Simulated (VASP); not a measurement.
# YCu5 (P6/mmm) in VASP: notebook

YCu5 is run at these levels: r2SCAN; tasks: relaxation of cell and atoms, relaxation of shape and atoms at fixed volume.

All numbers are computed with VASP 6.6.1; they aren't measurements. Logs are shortened: lines on timing, memory, paths and dates and some standing lists are left out, and cuts for length are marked.

## (1) The cell of the first run

The structure is hexagonal, space group P6/mmm (No. 191). The conventional cell has a = 5.005 Å, b = 5.005 Å, c = 4.097 Å, α = 90.00°, β = 90.00°, γ = 120.00°. Y (site symmetry 6/mmm) has 18 Cu at 2.89 to 3.23 Å within 3.8 Å. Within 3.3 Å of Cu (site symmetry mmm) lie 8 Cu at 2.50 to 2.51 Å and 4 Y at 3.23 Å. Cu (site symmetry -6m2) has 9 Cu at 2.51 to 2.89 Å and 3 Y at 2.89 Å within 3.3 Å.

## (2) Relaxation of cell and atoms, r2SCAN

Input file POSCAR:

```
YCu5
1.0
    5.0050012358      0.0000000000      0.0000000000
   -2.5025006179      4.3344582162      0.0000000000
    0.0000000000      0.0000000000      4.0970000000
Y Cu
1 5
Direct
    0.0000000000      0.0000000000      0.0000000000
    0.5000000000      0.0000000000      0.5000000000
    0.5000000000      0.5000000000      0.5000000000
    0.0000000000      0.5000000000      0.5000000000
    0.3333333333      0.6666666667      0.0000000000
    0.6666666667      0.3333333333      0.0000000000
```

Input file INCAR.step1:

```
SYSTEM = YCu5
PREC = Accurate
ENCUT = 600
ISMEAR = 0
SIGMA = 0.1
LREAL = .FALSE.
LASPH = .TRUE.
NELM = 60
GGA = PE
ALGO = Normal
EDIFF = 1E-4
LWAVE = .TRUE.
LCHARG = .FALSE.
KPAR = 4
```

Input file INCAR.step2:

```
SYSTEM = YCu5
PREC = Accurate
ENCUT = 600
EDIFF = 1E-7
ISMEAR = 0
SIGMA = 0.1
LREAL = .FALSE.
LASPH = .TRUE.
NELM = 60
ALGO = Normal
ISIF = 3
LWAVE = .FALSE.
LCHARG = .FALSE.
METAGGA = R2SCAN
LMIXTAU = .TRUE.
IBRION = 2
NSW = 100
EDIFFG = -0.005
ISTART = 1
KPAR = 4
```

Input file KPOINTS:

```
regular mesh
0
G
  12 12 10
  0 0 0
```

Potentials or basis: VASP PAW PBE potentials, release 64 (Y_sv, Cu).

The run is started by

```console
$ cat potpaw_PBE.64/Y_sv/POTCAR potpaw_PBE.64/Cu/POTCAR > POTCAR
$ cp INCAR.step1 INCAR
$ mpirun -np 4 vasp_std > vasp.out
$ cp INCAR.step2 INCAR
$ mpirun -np 4 vasp_std > vasp.out
```

OUTCAR:

```text
SYSTEM = YCu5
   PREC = Accurate
   ENCUT = 600
   EDIFF = 1E-7
   ISMEAR = 0
   LREAL = .FALSE.
   LASPH = .TRUE.
   NELM = 60
   ISIF = 3
   METAGGA = R2SCAN
   IBRION = 2
   NSW = 100
   EDIFFG = -0.005
   ISTART = 1

 ion  position               nearest neighbor table
   1  0.000  0.000  0.000-   5 2.89   6 2.89   6 2.89   5 2.89   6 2.89   5 2.89   2 3.23   2 3.23
                             2 3.23   2 3.23   4 3.23   4 3.23   4 3.23   3 3.23   3 3.23   4 3.23
   2  0.500  0.000  0.500-   3 2.50   4 2.50   3 2.50   4 2.50   5 2.51   6 2.51   5 2.51   6 2.51
                             1 3.23   1 3.23   1 3.23   1 3.23
   3  0.500  0.500  0.500-   4 2.50   4 2.50   2 2.50   2 2.50   5 2.51   6 2.51   5 2.51   6 2.51
                             1 3.23   1 3.23   1 3.23   1 3.23
   4  0.000  0.500  0.500-   3 2.50   3 2.50   2 2.50   2 2.50   5 2.51   6 2.51   5 2.51   6 2.51
                             1 3.23   1 3.23   1 3.23   1 3.23
   5  0.333  0.667  0.000-   4 2.51   4 2.51   2 2.51   2 2.51   3 2.51   3 2.51   1 2.89   1 2.89
                             1 2.89
   6  0.667  0.333  0.000-   4 2.51   4 2.51   2 2.51   2 2.51   3 2.51   3 2.51   1 2.89   1 2.89
                             1 2.89

  LATTYP: Found a hexagonal cell.
 ALAT       =     5.0050012358
 C/A-ratio  =     0.8185812165

  Lattice vectors:

 A1 = (   5.0050012358,   0.0000000000,   0.0000000000)
 A2 = (  -2.5025006179,   4.3344582162,   0.0000000000)
 A3 = (   0.0000000000,   0.0000000000,   4.0970000000)

Analysis of symmetry for initial positions (statically):
=====================================================================
 Subroutine PRICEL returns:
 Original cell was already a primitive cell.

 Routine SETGRP: Setting up the symmetry group for a
 hexagonal supercell.

 Subroutine GETGRP returns: Found 24 space group operations
 (whereof 24 operations were pure point group operations)
 out of a pool of 24 trial point group operations.

The static configuration has the point symmetry D_6h.

Analysis of symmetry for dynamics (positions and initial velocities):
=====================================================================
 Subroutine PRICEL returns:
 Original cell was already a primitive cell.

 Routine SETGRP: Setting up the symmetry group for a
 hexagonal supercell.

 Subroutine GETGRP returns: Found 24 space group operations
 (whereof 24 operations were pure point group operations)
 out of a pool of 24 trial point group operations.

The dynamic configuration has the point symmetry D_6h.

 Subroutine INISYM returns: Found 24 space group operations
 (whereof 24 operations are pure point group operations),
 and found     1 'primitive' translations

----------------------------------------------------------------------------------------

                                     Primitive cell

  volume of cell :      88.8802

  direct lattice vectors                    reciprocal lattice vectors
     5.005001236  0.000000000  0.000000000     0.199800150  0.115354671  0.000000000
    -2.502500618  4.334458216  0.000000000     0.000000000  0.230709341  0.000000000
     0.000000000  0.000000000  4.097000000     0.000000000  0.000000000  0.244081035

  length of vectors
     5.005001236  5.005001236  4.097000000     0.230709341  0.230709341  0.244081035

  position of ions in fractional coordinates (direct lattice)
     0.000000000  0.000000000  0.000000000
     0.500000000  0.000000000  0.500000000
     0.500000000  0.500000000  0.500000000
     0.000000000  0.500000000  0.500000000
     0.333333333  0.666666667  0.000000000
     0.666666667  0.333333333  0.000000000

  ion indices of the primitive-cell ions
   primitive index   ion index
                 1           1
                 2           2
                 3           3
                 4           4
                 5           5
                 6           6

----------------------------------------------------------------------------------------

 KPOINTS: regular mesh

Automatic generation of k-mesh.
 Grid dimensions read from file:
 generate k-points for:   12   12   10

 Generating k-lattice:

  Cartesian coordinates                     Fractional coordinates (reciprocal lattice)
     0.016650013  0.009612889  0.000000000     0.083333333  0.000000000  0.000000000
     0.000000000  0.019225778  0.000000000     0.000000000  0.083333333  0.000000000
     0.000000000  0.000000000  0.024408103     0.000000000  0.000000000  0.100000000

  Length of vectors
     0.019225778  0.019225778  0.024408103

  Shift w.r.t. Gamma in fractional coordinates (k-lattice)
     0.000000000  0.000000000  0.000000000

 Subroutine IBZKPT returns following result:
 ===========================================

 Found    114 irreducible k-points:

 Following reciprocal coordinates:
            Coordinates               Weight
  0.000000  0.000000  0.000000      1.000000
  0.083333  0.000000  0.000000      6.000000
  0.166667  0.000000  0.000000      6.000000
  0.250000  0.000000  0.000000      6.000000
  0.333333  0.000000  0.000000      6.000000
  0.416667  0.000000  0.000000      6.000000
[... 16 lines left out ...]
  0.250000  0.000000  0.100000     12.000000
  0.333333  0.000000  0.100000     12.000000
 [... further k-points ...]
   k-points           NKPTS =    114   k-points in BZ     NKDIM =    114   number of bands    NBANDS=     39
   number of dos      NEDOS =    301   number of ions     NIONS =      6
   total plane-waves  NPLWV =  57600
   dimension x,y,z NGX =    40 NGY =   40 NGZ =   36
   dimension x,y,z NGXF=    80 NGYF=   80 NGZF=   72
   ions per type =               1   5
   NGX,Y,Z   is equivalent  to a cutoff of  13.29, 13.29, 14.61 a.u.
   NGXF,Y,Z  is equivalent  to a cutoff of  26.57, 26.57, 29.22 a.u.
 SYSTEM =  YCu5
   PREC   = accura    normal or accurate (medium, high low for compatibility)
   ISTART =      1    job   : 0-new  1-cont  2-samecut
   ICHARG =      0    charge: 1-file 2-atom 10-const
   ISPIN  =      1    spin polarized calculation?
   LNONCOLLINEAR =      F non collinear calculations
   LSORBIT =      F    spin-orbit coupling
   LASPH  =      T    aspherical Exc in radial PAW
   ENCUT  =  600.0 eV  44.10 Ry    6.64 a.u.  10.00 10.00  8.18*2*pi/ulx,y,z
   NELM   =     60;   NELMIN=  2; NELMDL=  0     # of ELM steps
   EDIFF  = 0.1E-06   stopping-criterion for ELM
   LREAL  =      F    real-space projection
   EDIFFG = -.5E-02   stopping-criterion for IOM
   NSW    =    100    number of steps for IOM
   IBRION =      2    ionic relax: 0-MD 1-quasi-New 2-CG
   NFREE  =      1    steps in history (QN), initial steepest desc. (CG)
   ISIF   =      3    stress and relaxation
   ISYM   =      2    0-nonsym 1-usesym 2-fastsym
   POTIM  = 0.5000    time-step for ionic-motion
   TEBEG  =    0.0;   TEEND  =   0.0 temperature during run
   PSTRESS=    0.0 pullay stress
   NELECT =      66.0000    total number of electrons
   NUPDOWN=      -1.0000    fix difference up-down
   EMIN   =  10.00;   EMAX   =-10.00  energy-range for DOS
   EFERMI =   0.00;   METHOD = LEGACY
   ISMEAR =     0;   SIGMA  =   0.10  broadening in eV -4-tet -1-fermi 0-gaus
   EFERMI_NEDOS =   21; number of points for ismear=-14 and -15
   IALGO  =     38    algorithm
   IMIX   =      4    mixing-type and parameters
     AMIX     =   0.40;   BMIX     =  1.00
     AMIX_MAG =   1.60;   BMIX_MAG =  1.00
  volume/ion in A,a.u.               =      14.81        99.97
  Fermi-wavevector in a.u.,A,eV,Ry     =   1.482477  2.801474 29.902021  2.197737
  Thomas-Fermi vector in A             =   2.596258
   LORBIT       =      0    0 simple, 1 ext, 2 COOP (PROOUT), +10 PAW based schemes
   METAGGA = R2SCAN    functional components
   LHFCALC =     F    Hartree Fock is set to
   AEXX    =    0.0000 exact exchange contribution
   IVDW    =     0    specifies the selected vdW correction
   LEPSILON=     F    determine dielectric tensor
   LRPA    =     F    only Hartree local field effects (RPA)
 conjugate gradient relaxation of ions
 non-spin polarized calculation
 Gauss-broadening in eV      SIGMA  =   0.10
  energy-cutoff  :      600.00
  volume of cell :       88.88
 maximum number of plane-waves:      2988
 NGX is ok and might be reduce to    40
   NGX = 19   NGY = 19   NGZ = 17

--------------------------------------- Ionic step        1  -------------------------------------------

 number of electron      66.0000008 magnetization

 Free energy of the ion-electron system (eV)
  ---------------------------------------------------
  ext. energy  EPLUGINS =         0.00000000
  ---------------------------------------------------
  free energy    TOTEN  =       -75.58838081 eV

  energy without entropy =      -75.57280593  energy(sigma->0) =      -75.58059337

------------------------ aborting loop because EDIFF is reached ----------------------------------------

  FORCE on cell =-STRESS in cart. coord.  units (eV):
  Direction    XX          YY          ZZ          XY          YZ          ZX
  --------------------------------------------------------------------------------------
  -------------------------------------------------------------------------------------
  Total       -0.7042303     -0.7042303     -1.5151934      0.0000000      0.0000000      0.0000000
  in kB      -12.6946387    -12.6946387    -27.3132680      0.0000000      0.0000000      0.0000000
  external PRESSURE =     -17.5675151 kB  Pullay stress =       0.0000000 kB
[... 101 lines left out ...]
  FREE ENERGIE OF THE ION-ELECTRON SYSTEM (eV)
  ---------------------------------------------------
  free  energy   TOTEN  =       -75.5977192367 eV

  energy  without entropy=      -75.5823958317  energy(sigma->0) =      -75.59005753

[... ionic steps 4 to 10 ...]

--------------------------------------- Ionic step       11  -------------------------------------------

 number of electron      66.0000000 magnetization

------------------------ aborting loop because EDIFF is reached ----------------------------------------
[... 75 lines left out ...]
--------------------------------------- Ionic step       13  -------------------------------------------

 number of electron      66.0000000 magnetization

 Free energy of the ion-electron system (eV)
  ---------------------------------------------------
  ext. energy  EPLUGINS =         0.00000000
  ---------------------------------------------------
  free energy    TOTEN  =       -75.59888444 eV

  energy without entropy =      -75.58396506  energy(sigma->0) =      -75.59142475

 E-fermi :   6.3968     XC(G=0): -12.7468

 val. band max:        6.3913972214   @ k =   0.0000   0.0000   0.0000
 cond. band min:       6.4154057660   @ k =   0.4167   0.0000   0.3000
 fundamental gap:      0.0240085446
 Fermi energy:         6.3967729446

 k-point     1 :       0.0000    0.0000    0.0000
  band No.  band energies     occupation
      1     -37.9562      2.00000
      2     -17.2971      2.00000
      3     -17.2900      2.00000
      4     -17.2900      2.00000
      5      -2.5067      2.00000
      6       1.1724      2.00000
[... 997 lines left out ...]
     38       9.7181      0.00000
     39      10.7738      0.00000

 [... further k-points ...]

------------------------ aborting loop because EDIFF is reached ----------------------------------------

  FORCE on cell =-STRESS in cart. coord.  units (eV):
  Direction    XX          YY          ZZ          XY          YZ          ZX
  --------------------------------------------------------------------------------------
  -------------------------------------------------------------------------------------
  Total        0.0044914      0.0044914      0.0237463     -0.0000000     -0.0000000      0.0000000
  in kB        0.0821823      0.0821823      0.4344996     -0.0000000     -0.0000000      0.0000000
  external PRESSURE =       0.1996214 kB  Pullay stress =       0.0000000 kB
[... 21 lines left out ...]
  FREE ENERGIE OF THE ION-ELECTRON SYSTEM (eV)
  ---------------------------------------------------
  free  energy   TOTEN  =       -75.5988844392 eV

  energy  without entropy=      -75.5839650638  energy(sigma->0) =      -75.59142475

 reached required accuracy - stopping structural energy minimisation
```

Wall time 72 min (4 MPI ranks of AMD EPYC 7R13 (Zen 3), shared host); peak memory 0.55 GiB.

What came out:

```yaml
Free_energy: -75.5989 eV
Relaxed_volume: 14.59 Å³/atom
Relaxed_cell: a = 5.000 Å, b = 5.000 Å, c = 4.044 Å, α = 90.00°, β = 90.00°, γ = 120.00°
Space_group_after_relaxing_to_0.1_Å: P6/mmm (No. 191)
Energy_gained_by_relaxing: 1.8 meV/atom
Ionic_steps: 13
Pressure_after_relaxing: 0.0 GPa
Band_gap_on_the_k_mesh: zero (bands 33 and 34 overlap by 1.89 eV)
```

The path:
```csv
step,energy change (eV),largest force (eV/Å),pressure (GPa),volume (Å³)
1,0.0000,0.0000,-1.76,88.88
2,-0.0074,0.0000,1.18,86.81
3,-0.0093,0.0000,0.38,87.44
4,-0.0092,0.0000,-0.09,87.59
5,-0.0093,0.0000,0.04,87.51
6,-0.0093,0.0000,0.08,87.48
7,-0.0102,0.0000,-0.01,87.55
8,-0.0105,0.0000,-0.09,87.62
9,-0.0105,0.0000,-0.04,87.62
10,-0.0105,0.0000,-0.10,87.63
11,-0.0105,0.0000,0.08,87.50
12,-0.0105,0.0000,-0.06,87.59
13,-0.0105,0.0000,0.02,87.56
```

Final structure:
```
Y Cu
1.0
     5.00040    0.00000    0.00000
    -2.50020    4.33047    0.00000
     0.00000    0.00000    4.04368
Y Cu
1 5
Direct
  0.00000 0.00000 0.00000
  0.50000 0.00000 0.50000
  0.50000 0.50000 0.50000
  0.00000 0.50000 0.50000
  0.33333 0.66667 0.00000
  0.66667 0.33333 0.00000
```

Caveat: the PAW data sets were made with another functional, which shifts forces and pressure a little.

## (3) Relaxation of shape and atoms at fixed volume, r2SCAN (14.98 Å³/atom)

This run uses another cell than the first one, of 14.98 Å³/atom.

Changes to POSCAR since step 2:

```diff
@@ -2,5 +2,5 @@
 1.0
-    5.0050012358      0.0000000000      0.0000000000
-   -2.5025006179      4.3344582162      0.0000000000
-    0.0000000000      0.0000000000      4.0970000000
+    5.0438400211      0.0000000000      0.0000000000
+   -2.5219200105      4.3680935909      0.0000000000
+    0.0000000000      0.0000000000      4.0783035167
 Y Cu
```

Input file INCAR.step1:

```
PREC = Accurate
ENCUT = 600
ISMEAR = 0
SIGMA = 0.1
LREAL = False
LASPH = True
NELM = 80
GGA = PE
ALGO = Normal
EDIFF = 1E-4
LWAVE = True
LCHARG = False
KPAR = 4
```

Input file INCAR.step2:

```
PREC = Accurate
ENCUT = 600
EDIFF = 1E-7
ISMEAR = 0
SIGMA = 0.1
LREAL = False
LASPH = True
NELM = 80
ALGO = Normal
ISIF = 4
LWAVE = False
LCHARG = False
METAGGA = R2SCAN
LMIXTAU = True
IBRION = 2
NSW = 50
EDIFFG = -0.01
ISTART = 1
KPAR = 4
```

Input file KPOINTS:

```
regular mesh
0
Gamma
  12 12 10
```

Potentials or basis: VASP PAW PBE potentials, release 64 (Y_sv, Cu).

The run is started by

```console
$ cat potpaw_PBE.64/Y_sv/POTCAR potpaw_PBE.64/Cu/POTCAR > POTCAR
$ cp INCAR.step1 INCAR
$ mpirun -np 4 vasp_std > vasp.out
$ cp INCAR.step2 INCAR
$ mpirun -np 4 vasp_std > vasp.out
```

Wall time 14 min (4 MPI ranks of AMD EPYC 7R13 (Zen 3), shared host); peak memory 0.55 GiB.

It converged, with:

- Free energy: -75.5780 eV
- Pressure after relaxing: -3.1 GPa
- Band gap on the k mesh: zero (bands 33 and 34 overlap by 1.88 eV)

Stress tensor (GPa, compression positive):
```
-3.01  0.00  0.00
 0.00 -3.01  0.00
 0.00  0.00 -3.15
```

Final structure:
```
Y Cu
1.0
     5.04384    0.00000    0.00000
    -2.52192    4.36809    0.00000
     0.00000    0.00000    4.07830
Y Cu
1 5
Cartesian
  0.0000 0.0000 0.0000
  2.5219 0.0000 2.0392
  1.2610 2.1840 2.0392
  -1.2610 2.1840 2.0392
  0.0000 2.9121 0.0000
  2.5219 1.4560 0.0000
```

Levels at points of the mesh, in eV from the Fermi level:
| k point | band 30 | band 31 | band 32 | band 33 | band 34 | band 35 | band 36 | band 37 |
| --- | --- | --- | --- | --- | --- | --- | --- | --- |
| (0.00, 0.00, 0.00) | -1.73 | -0.43 | -0.01 | -0.01 | 0.38 | 0.94 | 1.40 | 1.40 |
| (0.50, 0.00, 0.00) | -2.41 | -1.80 | -0.89 | -0.16 | 0.96 | 1.66 | 2.11 | 3.10 |
| (0.00, 0.00, 0.50) | -1.81 | -1.73 | -0.71 | -0.71 | -0.12 | 0.15 | 0.15 | 4.32 |
| (0.50, 0.00, 0.50) | -1.82 | -1.80 | -1.75 | -1.36 | 0.65 | 1.00 | 1.08 | 2.57 |

Caveat: the PAW data sets were made with another functional, which shifts forces and pressure a little.

The gap in the log of VASP goes by the Fermi energy; the results here count the filled bands.